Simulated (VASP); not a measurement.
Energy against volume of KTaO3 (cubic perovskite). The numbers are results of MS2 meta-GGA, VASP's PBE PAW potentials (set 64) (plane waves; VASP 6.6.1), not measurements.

```csv
V (Å³/atom),E (eV/atom)
11.978,-7.28710
12.361,-7.31298
12.743,-7.32133
13.125,-7.31477
13.508,-7.29562
```

Problem. Fit a third-order Birch-Murnaghan equation of state.

Solution. 
| Property | Result |
|---|---|
| volume per atom | 12.76 Å³/atom |
| bulk modulus | 2060 kbar |
| pressure derivative of the bulk modulus | 4.49 |
| lattice constant a | 3.995 Å |

Measured: bulk modulus 220 GPa (computed value off by -6.2 %), as given by S. Tinte et al., Physical review. B, Condensed matter (1998), arXiv:cond-mat/9809379. The calculation is for a static lattice, while the measured bulk modulus holds thermal and zero-point effects. These normally lower a bulk modulus, so they don't explain why the computed value is below the measured one.

The compound is KTaO3 in the cubic perovskite structure. It was relaxed first.
